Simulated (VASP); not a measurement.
# YTl (Pm-3m) in VASP: a series of runs, part 3 of 3

VASP 6.6.1.

**7. Single point, r2SCAN**

This run uses another cell than the first one, of 28.60 Å³/atom, 1.082 times its volume.

Input file POSCAR:

```
YTl
1.0
    3.8531701700      0.0000000000      0.0000000000
    0.0000000000      3.8531701700      0.0000000000
    0.0000000000      0.0000000000      3.8531701700
Y Tl
1 1
Direct
    0.5000000000      0.5000000000      0.5000000000
    0.0000000000      0.0000000000      0.0000000000
```

Input file INCAR.step1:

```
PREC = Accurate
ENCUT = 520
ISMEAR = -1
SIGMA = 0.1
LREAL = F
LASPH = T
NELM = 100
NBANDS = 19
GGA = PE
ALGO = Normal
EDIFF = 1E-4
LWAVE = T
LCHARG = F
```

Input file INCAR.step2:

```
PREC = Accurate
ENCUT = 520
EDIFF = 1E-7
ISMEAR = -1
SIGMA = 0.1
LREAL = F
LASPH = T
NELM = 100
ALGO = Normal
ISIF = 2
LWAVE = F
LCHARG = F
METAGGA = R2SCAN
LMIXTAU = T
NBANDS = 19
ISTART = 1
```

Input file KPOINTS:

```
regular mesh
0
Gamma
  9 9 9
```

Potentials or basis: VASP PAW PBE potentials, release 64 (Y_sv, Tl_d).

Command:

```bash
> cat potpaw_PBE.64/Y_sv/POTCAR potpaw_PBE.64/Tl_d/POTCAR > POTCAR
> cp INCAR.step1 INCAR
> mpirun -np 1 vasp_std > vasp.out
> cp INCAR.step2 INCAR
> mpirun -np 1 vasp_std > vasp.out
```

OUTCAR:

```text
PREC = Accurate
   ENCUT = 520
   EDIFF = 1E-7
   ISMEAR = -1
   LREAL = F
   LASPH = T
   NELM = 100
   ISIF = 2
   METAGGA = R2SCAN
   ISTART = 1

 ion  position               nearest neighbor table
   1  0.500  0.500  0.500-   2 3.34   2 3.34   2 3.34   2 3.34   2 3.34   2 3.34   2 3.34   2 3.34

   2  0.000  0.000  0.000-   1 3.34   1 3.34   1 3.34   1 3.34   1 3.34   1 3.34   1 3.34   1 3.34

  LATTYP: Found a simple cubic cell.
 ALAT       =     3.8531701700

  Lattice vectors:

 A1 = (   3.8531701700,   0.0000000000,   0.0000000000)
 A2 = (   0.0000000000,   3.8531701700,   0.0000000000)
 A3 = (   0.0000000000,   0.0000000000,   3.8531701700)

Analysis of symmetry for initial positions (statically):
=====================================================================
 Subroutine PRICEL returns:
 Original cell was already a primitive cell.

 Routine SETGRP: Setting up the symmetry group for a
 simple cubic supercell.

 Subroutine GETGRP returns: Found 48 space group operations
[... 9 lines left out ...]

 Routine SETGRP: Setting up the symmetry group for a
 simple cubic supercell.

 Subroutine GETGRP returns: Found 48 space group operations
[... 11 lines left out ...]
                                     Primitive cell

  volume of cell :      57.2077

  direct lattice vectors                    reciprocal lattice vectors
     3.853170170  0.000000000  0.000000000     0.259526560  0.000000000  0.000000000
     0.000000000  3.853170170  0.000000000     0.000000000  0.259526560  0.000000000
     0.000000000  0.000000000  3.853170170     0.000000000  0.000000000  0.259526560

  length of vectors
     3.853170170  3.853170170  3.853170170     0.259526560  0.259526560  0.259526560

  position of ions in fractional coordinates (direct lattice)
     0.500000000  0.500000000  0.500000000
     0.000000000  0.000000000  0.000000000

  ion indices of the primitive-cell ions
   primitive index   ion index
                 1           1
                 2           2

----------------------------------------------------------------------------------------

 KPOINTS: regular mesh

Automatic generation of k-mesh.
 Grid dimensions read from file:
 generate k-points for:    9    9    9

 Generating k-lattice:

  Cartesian coordinates                     Fractional coordinates (reciprocal lattice)
     0.028836284  0.000000000  0.000000000     0.111111111  0.000000000  0.000000000
     0.000000000  0.028836284  0.000000000     0.000000000  0.111111111  0.000000000
     0.000000000  0.000000000  0.028836284     0.000000000  0.000000000  0.111111111

  Length of vectors
     0.028836284  0.028836284  0.028836284

  Shift w.r.t. Gamma in fractional coordinates (k-lattice)
     0.000000000  0.000000000  0.000000000

 Subroutine IBZKPT returns following result:
 ===========================================

 Found     35 irreducible k-points:

 Following reciprocal coordinates:
            Coordinates               Weight
  0.000000  0.000000  0.000000      1.000000
  0.111111  0.000000  0.000000      6.000000
  0.222222  0.000000  0.000000      6.000000
  0.333333  0.000000  0.000000      6.000000
  0.444444  0.000000  0.000000      6.000000
  0.111111  0.111111  0.000000     12.000000
[... 16 lines left out ...]
  0.333333  0.333333  0.111111     24.000000
  0.444444  0.333333  0.111111     48.000000
 [... further k-points ...]
   k-points           NKPTS =     35   k-points in BZ     NKDIM =     35   number of bands    NBANDS=     19
   number of dos      NEDOS =    301   number of ions     NIONS =      2
   total plane-waves  NPLWV =  27000
   dimension x,y,z NGX =    30 NGY =   30 NGZ =   30
   dimension x,y,z NGXF=    60 NGYF=   60 NGZF=   60
   ions per type =               1   1
   NGX,Y,Z   is equivalent  to a cutoff of  12.94, 12.94, 12.94 a.u.
   NGXF,Y,Z  is equivalent  to a cutoff of  25.89, 25.89, 25.89 a.u.
 SYSTEM =  unknown system
   PREC   = accura    normal or accurate (medium, high low for compatibility)
   ISTART =      1    job   : 0-new  1-cont  2-samecut
   ICHARG =      0    charge: 1-file 2-atom 10-const
   ISPIN  =      1    spin polarized calculation?
   LNONCOLLINEAR =      F non collinear calculations
   LSORBIT =      F    spin-orbit coupling
   LASPH  =      T    aspherical Exc in radial PAW
   ENCUT  =  520.0 eV  38.22 Ry    6.18 a.u.   7.16  7.16  7.16*2*pi/ulx,y,z
   NELM   =    100;   NELMIN=  2; NELMDL=  0     # of ELM steps
   EDIFF  = 0.1E-06   stopping-criterion for ELM
   LREAL  =      F    real-space projection
   EDIFFG = 0.1E-05   stopping-criterion for IOM
   NSW    =      0    number of steps for IOM
   IBRION =     -1    ionic relax: 0-MD 1-quasi-New 2-CG
   NFREE  =      0    steps in history (QN), initial steepest desc. (CG)
   ISIF   =      2    stress and relaxation
   ISYM   =      2    0-nonsym 1-usesym 2-fastsym
   POTIM  = 0.5000    time-step for ionic-motion
   TEBEG  =    0.0;   TEEND  =   0.0 temperature during run
   PSTRESS=    0.0 pullay stress
   NELECT =      24.0000    total number of electrons
   NUPDOWN=      -1.0000    fix difference up-down
   EMIN   =  10.00;   EMAX   =-10.00  energy-range for DOS
   EFERMI =   0.00;   METHOD = LEGACY
   ISMEAR =    -1;   SIGMA  =   0.10  broadening in eV -4-tet -1-fermi 0-gaus
   EFERMI_NEDOS =   21; number of points for ismear=-14 and -15
   IALGO  =     38    algorithm
   IMIX   =      4    mixing-type and parameters
     AMIX     =   0.40;   BMIX     =  1.00
     AMIX_MAG =   1.60;   BMIX_MAG =  1.00
  volume/ion in A,a.u.               =      28.60       193.03
  Fermi-wavevector in a.u.,A,eV,Ry     =   1.225539  2.315932 20.435206  1.501945
  Thomas-Fermi vector in A             =   2.360573
   LORBIT       =      0    0 simple, 1 ext, 2 COOP (PROOUT), +10 PAW based schemes
   METAGGA = R2SCAN    functional components
   LHFCALC =     F    Hartree Fock is set to
   AEXX    =    0.0000 exact exchange contribution
   IVDW    =     0    specifies the selected vdW correction
   LEPSILON=     F    determine dielectric tensor
   LRPA    =     F    only Hartree local field effects (RPA)
 non-spin polarized calculation
  energy-cutoff  :      520.00
  volume of cell :       57.21
 maximum number of plane-waves:      1562
 NGX is ok and might be reduce to    30
   NGX = 15   NGY = 15   NGZ = 15

 number of electron      23.9999997 magnetization

 Free energy of the ion-electron system (eV)
  ---------------------------------------------------
  ext. energy  EPLUGINS =         0.00000000
  ---------------------------------------------------
  free energy    TOTEN  =       -74.41016015 eV

  energy without entropy =      -74.36894564  energy(sigma->0) =      -74.38955289

 E-fermi :   5.5559     XC(G=0): -10.8772

 val. band max:        5.5380529180   @ k =   0.2222   0.0000   0.0000
 cond. band min:       5.6094268147   @ k =   0.3333   0.0000   0.0000
 fundamental gap:      0.0713738966
 Fermi energy:         5.5559141530

 k-point     1 :       0.0000    0.0000    0.0000
  band No.  band energies     occupation
      1     -39.4842      2.00000
      2     -18.7268      2.00000
      3     -18.7268      2.00000
      4     -18.7268      2.00000
      5      -6.5639      2.00000
      6      -6.5639      2.00000
[... 11 lines left out ...]
     18       8.9700      0.00000
     19      10.7934      0.00000

 k-point     2 :       0.1111    0.0000    0.0000
  band No.  band energies     occupation
      1     -39.4831      2.00000
      2     -18.7470      2.00000
      3     -18.7255      2.00000
      4     -18.7255      2.00000
      5      -6.5597      2.00000
      6      -6.5350      2.00000
[... 11 lines left out ...]
     18       9.7963      0.00000
     19      11.7166      0.00000

 k-point     3 :       0.2222    0.0000    0.0000
  band No.  band energies     occupation
      1     -39.4803      2.00000
      2     -18.7977      2.00000
      3     -18.7220      2.00000
      4     -18.7220      2.00000
      5      -6.5491      2.00000
      6      -6.4631      2.00000
[... 11 lines left out ...]
     18      10.9577      0.00000
     19      12.7799      0.00000

 k-point     4 :       0.3333    0.0000    0.0000
  band No.  band energies     occupation
      1     -39.4772      2.00000
      2     -18.8545      2.00000
      3     -18.7180      2.00000
      4     -18.7180      2.00000
      5      -6.5371      2.00000
      6      -6.3977      2.00000
[... 407 lines left out ...]
     18      12.2571      0.00000
     19      12.6595      0.00000

 k-point    23 :       0.3333    0.3333    0.1111
  band No.  band energies     occupation
      1     -39.4693      2.00000
      2     -18.8365      2.00000
      3     -18.8305      2.00000
      4     -18.7244      2.00000
      5      -6.5009      2.00000
      6      -6.4309      2.00000
[... 11 lines left out ...]
     18      11.7506      0.00000
     19      12.5473      0.00000

 k-point    24 :       0.4444    0.3333    0.1111
  band No.  band energies     occupation
      1     -39.4673      2.00000
      2     -18.8674      2.00000
      3     -18.8282      2.00000
      4     -18.7209      2.00000
      5      -6.5284      2.00000
      6      -6.4435      2.00000
[... 11 lines left out ...]
     18      11.4507      0.00000
     19      12.4143      0.00000

 [... further k-points ...]
[... 5 lines left out ...]
  --------------------------------------------------------------------------------------
  -------------------------------------------------------------------------------------
  Total       -1.0626995     -1.0626995     -1.0626995      0.0000000      0.0000000     -0.0000000
  in kB      -29.7622995    -29.7622995    -29.7622995      0.0000000      0.0000000     -0.0000000
  external PRESSURE =     -29.7622995 kB  Pullay stress =       0.0000000 kB

 VOLUME and BASIS-vectors are now :
 -----------------------------------------------------------------------------
  energy-cutoff  :      520.00
  volume of cell :       57.21
      direct lattice vectors                 reciprocal lattice vectors
     3.853170170  0.000000000  0.000000000     0.259526560  0.000000000  0.000000000
     0.000000000  3.853170170  0.000000000     0.000000000  0.259526560  0.000000000
     0.000000000  0.000000000  3.853170170     0.000000000  0.000000000  0.259526560

 POSITION                                       TOTAL-FORCE (eV/Angst)
 -----------------------------------------------------------------------------------
      1.92659      1.92659      1.92659         0.000000      0.000000      0.000000
      0.00000      0.00000      0.00000         0.000000      0.000000      0.000000
 -----------------------------------------------------------------------------------
    total drift:                                0.000000      0.000000     -0.000000

  FREE ENERGIE OF THE ION-ELECTRON SYSTEM (eV)
  ---------------------------------------------------
  free  energy   TOTEN  =       -74.4101601452 eV

  energy  without entropy=      -74.3689456401  energy(sigma->0) =      -74.38955289
```

Run time: 68 s. Hardware: 1 thread of Intel Xeon 6975P-C (Granite Rapids), shared host; peak memory 0.2 GiB.

Results:

```yaml
Free_energy: -74.4102 eV
Pressure: -3.0 GPa
Band_gap_on_the_k_mesh: zero (band 12 reaches 5.72 eV, above the bottom of band 13 at 3.60 eV)
```

Caveat: the PAW data sets were made with another functional, which shifts forces and pressure a little; spin-orbit coupling is left out, which moves the levels of the heavy elements.

**8. Overview**

| cell | k mesh | gap on the mesh (eV) | pressure (GPa) |
| --- | --- | --- | --- |
| a = 3.754 Å, 2 atoms | 9 × 9 × 9 | none | 1.6 |
| a = 3.779 Å, 2 atoms | 8 × 8 × 8 | none | -0.1 |
| a = 3.779 Å, 2 atoms | 9 × 9 × 9 | none | 0.3 |
| a = 3.804 Å, 2 atoms | 9 × 9 × 9 | none | -1.0 |
| a = 3.829 Å, 2 atoms | 9 × 9 × 9 | none | -2.0 |
| a = 3.853 Å, 2 atoms | 9 × 9 × 9 | none | -3.0 |

Alike in all rows: task single point; level r2SCAN; potentials or basis VASP PAW PBE potentials, release 64 (Y_sv, Tl_d); no spin polarisation; cutoff (eV) 520; smearing fermi-dirac 0.1 eV.

Caveats: the PAW data sets were made with another functional, which shifts forces and pressure a little; spin-orbit coupling is left out, which moves the levels of the heavy elements.

Total energies depend on the potentials used, so only differences within one code and one set of settings carry meaning.
